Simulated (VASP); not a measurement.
# ScF3 (Pm-3m) in VASP: notebook

Runs on ScF3. Level: r2SCAN. Tasks: single point.

All numbers are computed with VASP 6.6.1; they aren't measurements. Logs are shortened: lines on timing, memory, paths and dates and some standing lists are left out, and cuts for length are marked.

### Step 1. Starting point

Symmetry: Pm-3m, No. 221, cubic system. Conventional cell: a = 4.012 Å, b = 4.012 Å, c = 4.012 Å, α = 90.00°, β = 90.00°, γ = 90.00°. Sc (site symmetry m-3m) has 6 F at 2.01 Å as nearest neighbours. F (site symmetry 4/mmm) has 2 Sc at 2.01 Å as nearest neighbours.

### Step 2. Single point, r2SCAN

POSCAR

```
ScF3
1.0
    4.0124500000      0.0000000000      0.0000000000
    0.0000000000      4.0124500000      0.0000000000
    0.0000000000      0.0000000000      4.0124500000
Sc F
1 3
Direct
    0.0000000000      0.0000000000      0.0000000000
    0.5000000000      0.0000000000      0.0000000000
    0.0000000000      0.5000000000      0.0000000000
    0.0000000000      0.0000000000      0.5000000000
```

INCAR.step1

```
ALGO = Normal
EDIFF = 1E-4
ENCUT = 520
GGA = PE
ISMEAR = 0
LASPH = T
LCHARG = F
LREAL = F
LWAVE = T
NBANDS = 24
NELM = 60
PREC = Accurate
SIGMA = 0.05
```

INCAR.step2

```
ALGO = Normal
EDIFF = 1E-6
ENCUT = 520
ISIF = 2
ISMEAR = 0
ISTART = 1
LASPH = T
LCHARG = F
LMIXTAU = T
LREAL = F
LWAVE = F
METAGGA = R2SCAN
NBANDS = 24
NELM = 60
PREC = Accurate
SIGMA = 0.05
```

KPOINTS

```
k-points
0
Gamma
  6 6 6
```

Potentials or basis: VASP PAW PBE potentials, release 64 (Sc_sv, F).

On the command line:

```
$ cat potpaw_PBE.64/Sc_sv/POTCAR potpaw_PBE.64/F/POTCAR > POTCAR
$ cp INCAR.step1 INCAR
$ mpirun -np 1 vasp_std > vasp.out
$ cp INCAR.step2 INCAR
$ mpirun -np 1 vasp_std > vasp.out
```

OUTCAR:

```text
EDIFF = 1E-6
   ENCUT = 520
   ISIF = 2
   ISMEAR = 0
   ISTART = 1
   LASPH = T
   LREAL = F
   METAGGA = R2SCAN
   NELM = 60
   PREC = Accurate

 ion  position               nearest neighbor table
   1  0.000  0.000  0.000-   2 2.01   3 2.01   4 2.01   4 2.01   3 2.01   2 2.01
   2  0.500  0.000  0.000-   1 2.01   1 2.01
   3  0.000  0.500  0.000-   1 2.01   1 2.01
   4  0.000  0.000  0.500-   1 2.01   1 2.01

  LATTYP: Found a simple cubic cell.
 ALAT       =     4.0124500000

  Lattice vectors:

 A1 = (   4.0124500000,   0.0000000000,   0.0000000000)
 A2 = (   0.0000000000,   4.0124500000,   0.0000000000)
 A3 = (   0.0000000000,   0.0000000000,   4.0124500000)

Analysis of symmetry for initial positions (statically):
=====================================================================
 Subroutine PRICEL returns:
 Original cell was already a primitive cell.

 Routine SETGRP: Setting up the symmetry group for a
 simple cubic supercell.

 Subroutine GETGRP returns: Found 48 space group operations
 (whereof 48 operations were pure point group operations)
 out of a pool of 48 trial point group operations.

The static configuration has the point symmetry O_h .

Analysis of symmetry for dynamics (positions and initial velocities):
=====================================================================
 Subroutine PRICEL returns:
 Original cell was already a primitive cell.

 Routine SETGRP: Setting up the symmetry group for a
 simple cubic supercell.

 Subroutine GETGRP returns: Found 48 space group operations
 (whereof 48 operations were pure point group operations)
 out of a pool of 48 trial point group operations.

The dynamic configuration has the point symmetry O_h .

 Subroutine INISYM returns: Found 48 space group operations
 (whereof 48 operations are pure point group operations),
 and found     1 'primitive' translations

----------------------------------------------------------------------------------------

                                     Primitive cell

  volume of cell :      64.5995

  direct lattice vectors                    reciprocal lattice vectors
     4.012450000  0.000000000  0.000000000     0.249224289  0.000000000  0.000000000
     0.000000000  4.012450000  0.000000000     0.000000000  0.249224289  0.000000000
     0.000000000  0.000000000  4.012450000     0.000000000  0.000000000  0.249224289

  length of vectors
     4.012450000  4.012450000  4.012450000     0.249224289  0.249224289  0.249224289

  position of ions in fractional coordinates (direct lattice)
     0.000000000  0.000000000  0.000000000
     0.500000000  0.000000000  0.000000000
     0.000000000  0.500000000  0.000000000
     0.000000000  0.000000000  0.500000000

  ion indices of the primitive-cell ions
   primitive index   ion index
                 1           1
                 2           2
                 3           3
                 4           4

----------------------------------------------------------------------------------------

 KPOINTS: k-points

Automatic generation of k-mesh.
 Grid dimensions read from file:
 generate k-points for:    6    6    6

 Generating k-lattice:

  Cartesian coordinates                     Fractional coordinates (reciprocal lattice)
     0.041537382  0.000000000  0.000000000     0.166666667  0.000000000  0.000000000
     0.000000000  0.041537382  0.000000000     0.000000000  0.166666667  0.000000000
     0.000000000  0.000000000  0.041537382     0.000000000  0.000000000  0.166666667

  Length of vectors
     0.041537382  0.041537382  0.041537382

  Shift w.r.t. Gamma in fractional coordinates (k-lattice)
     0.000000000  0.000000000  0.000000000

 Subroutine IBZKPT returns following result:
 ===========================================

 Found     20 irreducible k-points:

 Following reciprocal coordinates:
            Coordinates               Weight
  0.000000  0.000000  0.000000      1.000000
  0.166667  0.000000  0.000000      6.000000
  0.333333  0.000000  0.000000      6.000000
  0.500000  0.000000  0.000000      3.000000
  0.166667  0.166667  0.000000     12.000000
  0.333333  0.166667  0.000000     24.000000
[... 12 lines left out ...]
  0.500000  0.500000  0.333333      6.000000
  0.500000  0.500000  0.500000      1.000000
   k-points           NKPTS =     20   k-points in BZ     NKDIM =     20   number of bands    NBANDS=     24
   number of dos      NEDOS =    301   number of ions     NIONS =      4
   total plane-waves  NPLWV =  27000
   dimension x,y,z NGX =    30 NGY =   30 NGZ =   30
   dimension x,y,z NGXF=    60 NGYF=   60 NGZF=   60
   ions per type =               1   3
   NGX,Y,Z   is equivalent  to a cutoff of  12.43, 12.43, 12.43 a.u.
   NGXF,Y,Z  is equivalent  to a cutoff of  24.86, 24.86, 24.86 a.u.
 SYSTEM =  unknown system
   PREC   = accura    normal or accurate (medium, high low for compatibility)
   ISTART =      1    job   : 0-new  1-cont  2-samecut
   ICHARG =      0    charge: 1-file 2-atom 10-const
   ISPIN  =      1    spin polarized calculation?
   LNONCOLLINEAR =      F non collinear calculations
   LSORBIT =      F    spin-orbit coupling
   LASPH  =      T    aspherical Exc in radial PAW
   ENCUT  =  520.0 eV  38.22 Ry    6.18 a.u.   7.46  7.46  7.46*2*pi/ulx,y,z
   NELM   =     60;   NELMIN=  2; NELMDL=  0     # of ELM steps
   EDIFF  = 0.1E-05   stopping-criterion for ELM
   LREAL  =      F    real-space projection
   EDIFFG = 0.1E-04   stopping-criterion for IOM
   NSW    =      0    number of steps for IOM
   IBRION =     -1    ionic relax: 0-MD 1-quasi-New 2-CG
   NFREE  =      0    steps in history (QN), initial steepest desc. (CG)
   ISIF   =      2    stress and relaxation
   ISYM   =      2    0-nonsym 1-usesym 2-fastsym
   POTIM  = 0.5000    time-step for ionic-motion
   TEBEG  =    0.0;   TEEND  =   0.0 temperature during run
   PSTRESS=    0.0 pullay stress
   NELECT =      32.0000    total number of electrons
   NUPDOWN=      -1.0000    fix difference up-down
   EMIN   =  10.00;   EMAX   =-10.00  energy-range for DOS
   EFERMI =   0.00;   METHOD = LEGACY
   ISMEAR =     0;   SIGMA  =   0.05  broadening in eV -4-tet -1-fermi 0-gaus
   EFERMI_NEDOS =   21; number of points for ismear=-14 and -15
   IALGO  =     38    algorithm
   IMIX   =      4    mixing-type and parameters
     AMIX     =   0.40;   BMIX     =  1.00
     AMIX_MAG =   1.60;   BMIX_MAG =  1.00
  volume/ion in A,a.u.               =      16.15       108.98
  Fermi-wavevector in a.u.,A,eV,Ry     =   1.295334  2.447827 22.829091  1.677891
  Thomas-Fermi vector in A             =   2.426861
   LORBIT       =      0    0 simple, 1 ext, 2 COOP (PROOUT), +10 PAW based schemes
   METAGGA = R2SCAN    functional components
   LHFCALC =     F    Hartree Fock is set to
   AEXX    =    0.0000 exact exchange contribution
   IVDW    =     0    specifies the selected vdW correction
   LEPSILON=     F    determine dielectric tensor
   LRPA    =     F    only Hartree local field effects (RPA)
 non-spin polarized calculation
 Gauss-broadening in eV      SIGMA  =   0.05
  energy-cutoff  :      520.00
  volume of cell :       64.60
 maximum number of plane-waves:      1755
 NGX is ok and might be reduce to    30
   NGX = 15   NGY = 15   NGZ = 15

 number of electron      31.9999963 magnetization

 Free energy of the ion-electron system (eV)
  ---------------------------------------------------
  ext. energy  EPLUGINS =         0.00000000
  ---------------------------------------------------
  free energy    TOTEN  =       -37.61851353 eV

  energy without entropy =      -37.61851353  energy(sigma->0) =      -37.61851353

 E-fermi :  -3.8082     XC(G=0):  -8.6567

 val. band max:       -4.0751355148   @ k =   0.5000   0.5000   0.5000
 cond. band min:       3.0145938241   @ k =   0.0000   0.0000   0.0000
 fundamental gap:      7.0897293389
 Fermi energy:        -3.8082258512

 k-point     1 :       0.0000    0.0000    0.0000
  band No.  band energies     occupation
      1     -51.6110      2.00000
      2     -29.3103      2.00000
      3     -29.3103      2.00000
      4     -29.3103      2.00000
      5     -25.2703      2.00000
      6     -25.0215      2.00000
[... 16 lines left out ...]
     23      13.0588      0.00000
     24      13.0588      0.00000

 k-point     2 :       0.1667    0.0000    0.0000
  band No.  band energies     occupation
      1     -51.6097      2.00000
      2     -29.4576      2.00000
      3     -29.3093      2.00000
      4     -29.3093      2.00000
      5     -25.2148      2.00000
      6     -25.0199      2.00000
[... 16 lines left out ...]
     23      11.4889      0.00000
     24      13.3390      0.00000

 k-point     3 :       0.3333    0.0000    0.0000
  band No.  band energies     occupation
      1     -51.6070      2.00000
      2     -29.7153      2.00000
      3     -29.3071      2.00000
      4     -29.3071      2.00000
      5     -25.1879      2.00000
      6     -25.0173      2.00000
[... 16 lines left out ...]
     23       9.6183      0.00000
     24      13.9810      0.00000

 k-point     4 :       0.5000    0.0000    0.0000
  band No.  band energies     occupation
      1     -51.6057      2.00000
      2     -29.8305      2.00000
      3     -29.3060      2.00000
      4     -29.3060      2.00000
      5     -25.1820      2.00000
      6     -25.0168      2.00000
[... 16 lines left out ...]
     23       8.5172      0.00000
     24      14.3618      0.00000

 k-point     5 :       0.1667    0.1667    0.0000
  band No.  band energies     occupation
      1     -51.6083      2.00000
      2     -29.4580      2.00000
      3     -29.4549      2.00000
      4     -29.3082      2.00000
      5     -25.1457      2.00000
      6     -24.8663      2.00000
[... 343 lines left out ...]
 k-point    18 :       0.5000    0.3333    0.3333
  band No.  band energies     occupation
      1     -51.5979      2.00000
      2     -29.8223      2.00000
      3     -29.7074      2.00000
      4     -29.7050      2.00000
      5     -24.3793      2.00000
      6     -24.3378      2.00000
[... 16 lines left out ...]
     23      10.2079      0.00000
     24      11.0252      0.00000

 k-point    19 :       0.5000    0.5000    0.3333
  band No.  band energies     occupation
      1     -51.5966      2.00000
      2     -29.8210      2.00000
      3     -29.8210      2.00000
      4     -29.7049      2.00000
      5     -24.3576      2.00000
      6     -24.1261      2.00000
[... 16 lines left out ...]
     23      10.8653      0.00000
     24      10.8653      0.00000

 k-point    20 :       0.5000    0.5000    0.5000
  band No.  band energies     occupation
      1     -51.5953      2.00000
      2     -29.8196      2.00000
      3     -29.8196      2.00000
      4     -29.8196      2.00000
      5     -24.1250      2.00000
      6     -24.1250      2.00000
[... 16 lines left out ...]
     23      12.1919      0.00000
     24      12.1919      0.00000

------------------------ aborting loop because EDIFF is reached ----------------------------------------

  FORCE on cell =-STRESS in cart. coord.  units (eV):
  Direction    XX          YY          ZZ          XY          YZ          ZX
  --------------------------------------------------------------------------------------
  -------------------------------------------------------------------------------------
  Total        0.9011330      0.9011330      0.9011330     -0.0000000     -0.0000000      0.0000000
  in kB       22.3496423     22.3496423     22.3496423     -0.0000000     -0.0000000      0.0000000
  external PRESSURE =      22.3496423 kB  Pullay stress =       0.0000000 kB

 VOLUME and BASIS-vectors are now :
 -----------------------------------------------------------------------------
  energy-cutoff  :      520.00
  volume of cell :       64.60
      direct lattice vectors                 reciprocal lattice vectors
     4.012450000  0.000000000  0.000000000     0.249224289  0.000000000  0.000000000
     0.000000000  4.012450000  0.000000000     0.000000000  0.249224289  0.000000000
     0.000000000  0.000000000  4.012450000     0.000000000  0.000000000  0.249224289

 POSITION                                       TOTAL-FORCE (eV/Angst)
 -----------------------------------------------------------------------------------
      0.00000      0.00000      0.00000         0.000000      0.000000      0.000000
      2.00623      0.00000      0.00000         0.000000      0.000000      0.000000
      0.00000      2.00623      0.00000         0.000000      0.000000      0.000000
      0.00000      0.00000      2.00623         0.000000      0.000000      0.000000
 -----------------------------------------------------------------------------------
    total drift:                                0.000000      0.000000      0.000000

  FREE ENERGIE OF THE ION-ELECTRON SYSTEM (eV)
  ---------------------------------------------------
  free  energy   TOTEN  =       -37.6185135261 eV

  energy  without entropy=      -37.6185135261  energy(sigma->0) =      -37.61851353
```

Wall time 1.8 min (1 thread of Intel Xeon Platinum 8488C (Sapphire Rapids), shared host); peak memory 0.18 GiB.

What came out:

```
Free energy            : -37.6185 eV
Pressure               : 2.2 GPa
Band gap on the k mesh : 7.09 eV, indirect (least direct gap 7.61 eV)
```

Caveat: the PAW data sets were made with another functional, which shifts forces and pressure a little.

### Step 3. Single point, r2SCAN

POSCAR is that of step 2.

INCAR.step1

```
SYSTEM = ScF3
  PREC = Accurate
  ENCUT = 520
  ISMEAR = 0
  SIGMA = 0.05
  LREAL = .False.
  LASPH = .True.
  NELM = 100
  NBANDS = 24
  GGA = PE
  ALGO = Normal
  EDIFF = 1E-4
  LWAVE = .True.
  LCHARG = .False.
```

INCAR.step2

```
SYSTEM = ScF3
  PREC = Accurate
  ENCUT = 520
  EDIFF = 1E-6
  ISMEAR = 0
  SIGMA = 0.05
  LREAL = .False.
  LASPH = .True.
  NELM = 100
  ALGO = Normal
  ISIF = 2
  LWAVE = .False.
  LCHARG = .True.
  METAGGA = R2SCAN
  LMIXTAU = .True.
  LELF = .True.
  LVHAR = .True.
  NBANDS = 24
  ISTART = 1
```

KPOINTS

```
Automatic mesh
0
Gamma
  6 6 6
  0 0 0
```

Potentials or basis: VASP PAW PBE potentials, release 64 (Sc_sv, F).

On the command line:

```
$ cat potpaw_PBE.64/Sc_sv/POTCAR potpaw_PBE.64/F/POTCAR > POTCAR
$ cp INCAR.step1 INCAR
$ mpirun -np 1 vasp_std > vasp.out
$ cp INCAR.step2 INCAR
$ mpirun -np 1 vasp_std > vasp.out
```

OUTCAR:

```text
SYSTEM = ScF3
   PREC = Accurate
   ENCUT = 520
   EDIFF = 1E-6
   ISMEAR = 0
   LREAL = .False.
   LASPH = .True.
   NELM = 100
   ISIF = 2
   METAGGA = R2SCAN
   ISTART = 1

 ion  position               nearest neighbor table
   1  0.000  0.000  0.000-   2 2.01   3 2.01   4 2.01   4 2.01   3 2.01   2 2.01
   2  0.500  0.000  0.000-   1 2.01   1 2.01
   3  0.000  0.500  0.000-   1 2.01   1 2.01
   4  0.000  0.000  0.500-   1 2.01   1 2.01

  LATTYP: Found a simple cubic cell.
 ALAT       =     4.0124500000
[... 732 lines left out ...]
  Direction    XX          YY          ZZ          XY          YZ          ZX
  --------------------------------------------------------------------------------------
  -------------------------------------------------------------------------------------
  Total        0.9011330      0.9011330      0.9011330     -0.0000000     -0.0000000      0.0000000
  in kB       22.3496423     22.3496423     22.3496423     -0.0000000     -0.0000000      0.0000000
  external PRESSURE =      22.3496423 kB  Pullay stress =       0.0000000 kB

 VOLUME and BASIS-vectors are now :
 -----------------------------------------------------------------------------
  energy-cutoff  :      520.00
  volume of cell :       64.60
      direct lattice vectors                 reciprocal lattice vectors
     4.012450000  0.000000000  0.000000000     0.249224289  0.000000000  0.000000000
     0.000000000  4.012450000  0.000000000     0.000000000  0.249224289  0.000000000
     0.000000000  0.000000000  4.012450000     0.000000000  0.000000000  0.249224289

 POSITION                                       TOTAL-FORCE (eV/Angst)
 -----------------------------------------------------------------------------------
      0.00000      0.00000      0.00000         0.000000      0.000000      0.000000
      2.00623      0.00000      0.00000         0.000000      0.000000      0.000000
      0.00000      2.00623      0.00000         0.000000      0.000000      0.000000
      0.00000      0.00000      2.00623         0.000000      0.000000      0.000000
 -----------------------------------------------------------------------------------
    total drift:                                0.000000      0.000000      0.000000

  FREE ENERGIE OF THE ION-ELECTRON SYSTEM (eV)
  ---------------------------------------------------
  free  energy   TOTEN  =       -37.6185135261 eV

  energy  without entropy=      -37.6185135261  energy(sigma->0) =      -37.61851353
```

OSZICAR.step1:

```text
N       E                     dE             d eps       ncg     rms          rms(c)
DAV:   1     0.404910446865E+03    0.40491E+03   -0.15342E+04   960   0.136E+03
DAV:   2     0.140590612910E+01   -0.40350E+03   -0.38378E+03  1240   0.426E+02
DAV:   3    -0.314583680275E+02   -0.32864E+02   -0.32537E+02  1304   0.144E+02
DAV:   4    -0.321504703770E+02   -0.69210E+00   -0.69149E+00  1120   0.207E+01
DAV:   5    -0.321717004572E+02   -0.21230E-01   -0.21224E-01  1336   0.376E+00    0.164E+01
DAV:   6    -0.275736043013E+02    0.45981E+01   -0.12955E+01  1408   0.468E+01    0.713E+00
DAV:   7    -0.275345268189E+02    0.39077E-01   -0.85731E-01  1232   0.688E+00    0.415E+00
DAV:   8    -0.275171910042E+02    0.17336E-01   -0.26729E-01  1328   0.509E+00    0.827E-01
DAV:   9    -0.275258308263E+02   -0.86398E-02   -0.22862E-01  1376   0.345E+00    0.121E+00
DAV:  10    -0.275081134997E+02    0.17717E-01   -0.76938E-02  1272   0.264E+00    0.161E-01
DAV:  11    -0.275082544104E+02   -0.14091E-03   -0.23675E-03  1328   0.798E-01    0.110E-01
DAV:  12    -0.275081051972E+02    0.14921E-03   -0.17460E-04   848   0.279E-01    0.774E-03
DAV:  13    -0.275081095296E+02   -0.43323E-05   -0.57013E-05   712   0.650E-02
   1 F= -.27508110E+02 E0= -.27508110E+02  d E =-.832327E-13
```

Run time: 1.9 min. Hardware: 1 thread of Intel Xeon Platinum 8488C (Sapphire Rapids), shared host; peak memory 0.18 GiB.

Results:

| Item | Value |
| --- | --- |
| Free energy | -37.6185 eV |
| Pressure | 2.2 GPa |
| Band gap on the k mesh | 7.09 eV, indirect (least direct gap 7.61 eV) |

Levels at points of the mesh, in eV from the valence-band top:
```csv
k point,band 14,band 15,band 16,band 17,band 18,band 19
"(0.00, 0.00, 0.00)",-0.52,-0.52,-0.52,7.09,7.09,7.09
"(0.50, 0.00, 0.00)",-0.70,-0.53,-0.53,7.13,7.96,7.96
"(0.50, 0.50, 0.00)",-0.93,-0.93,0.00,8.00,8.00,8.63
"(0.50, 0.50, 0.50)",0.00,0.00,0.00,8.67,8.67,8.67
```

Caveat: the PAW data sets were made with another functional, which shifts forces and pressure a little.
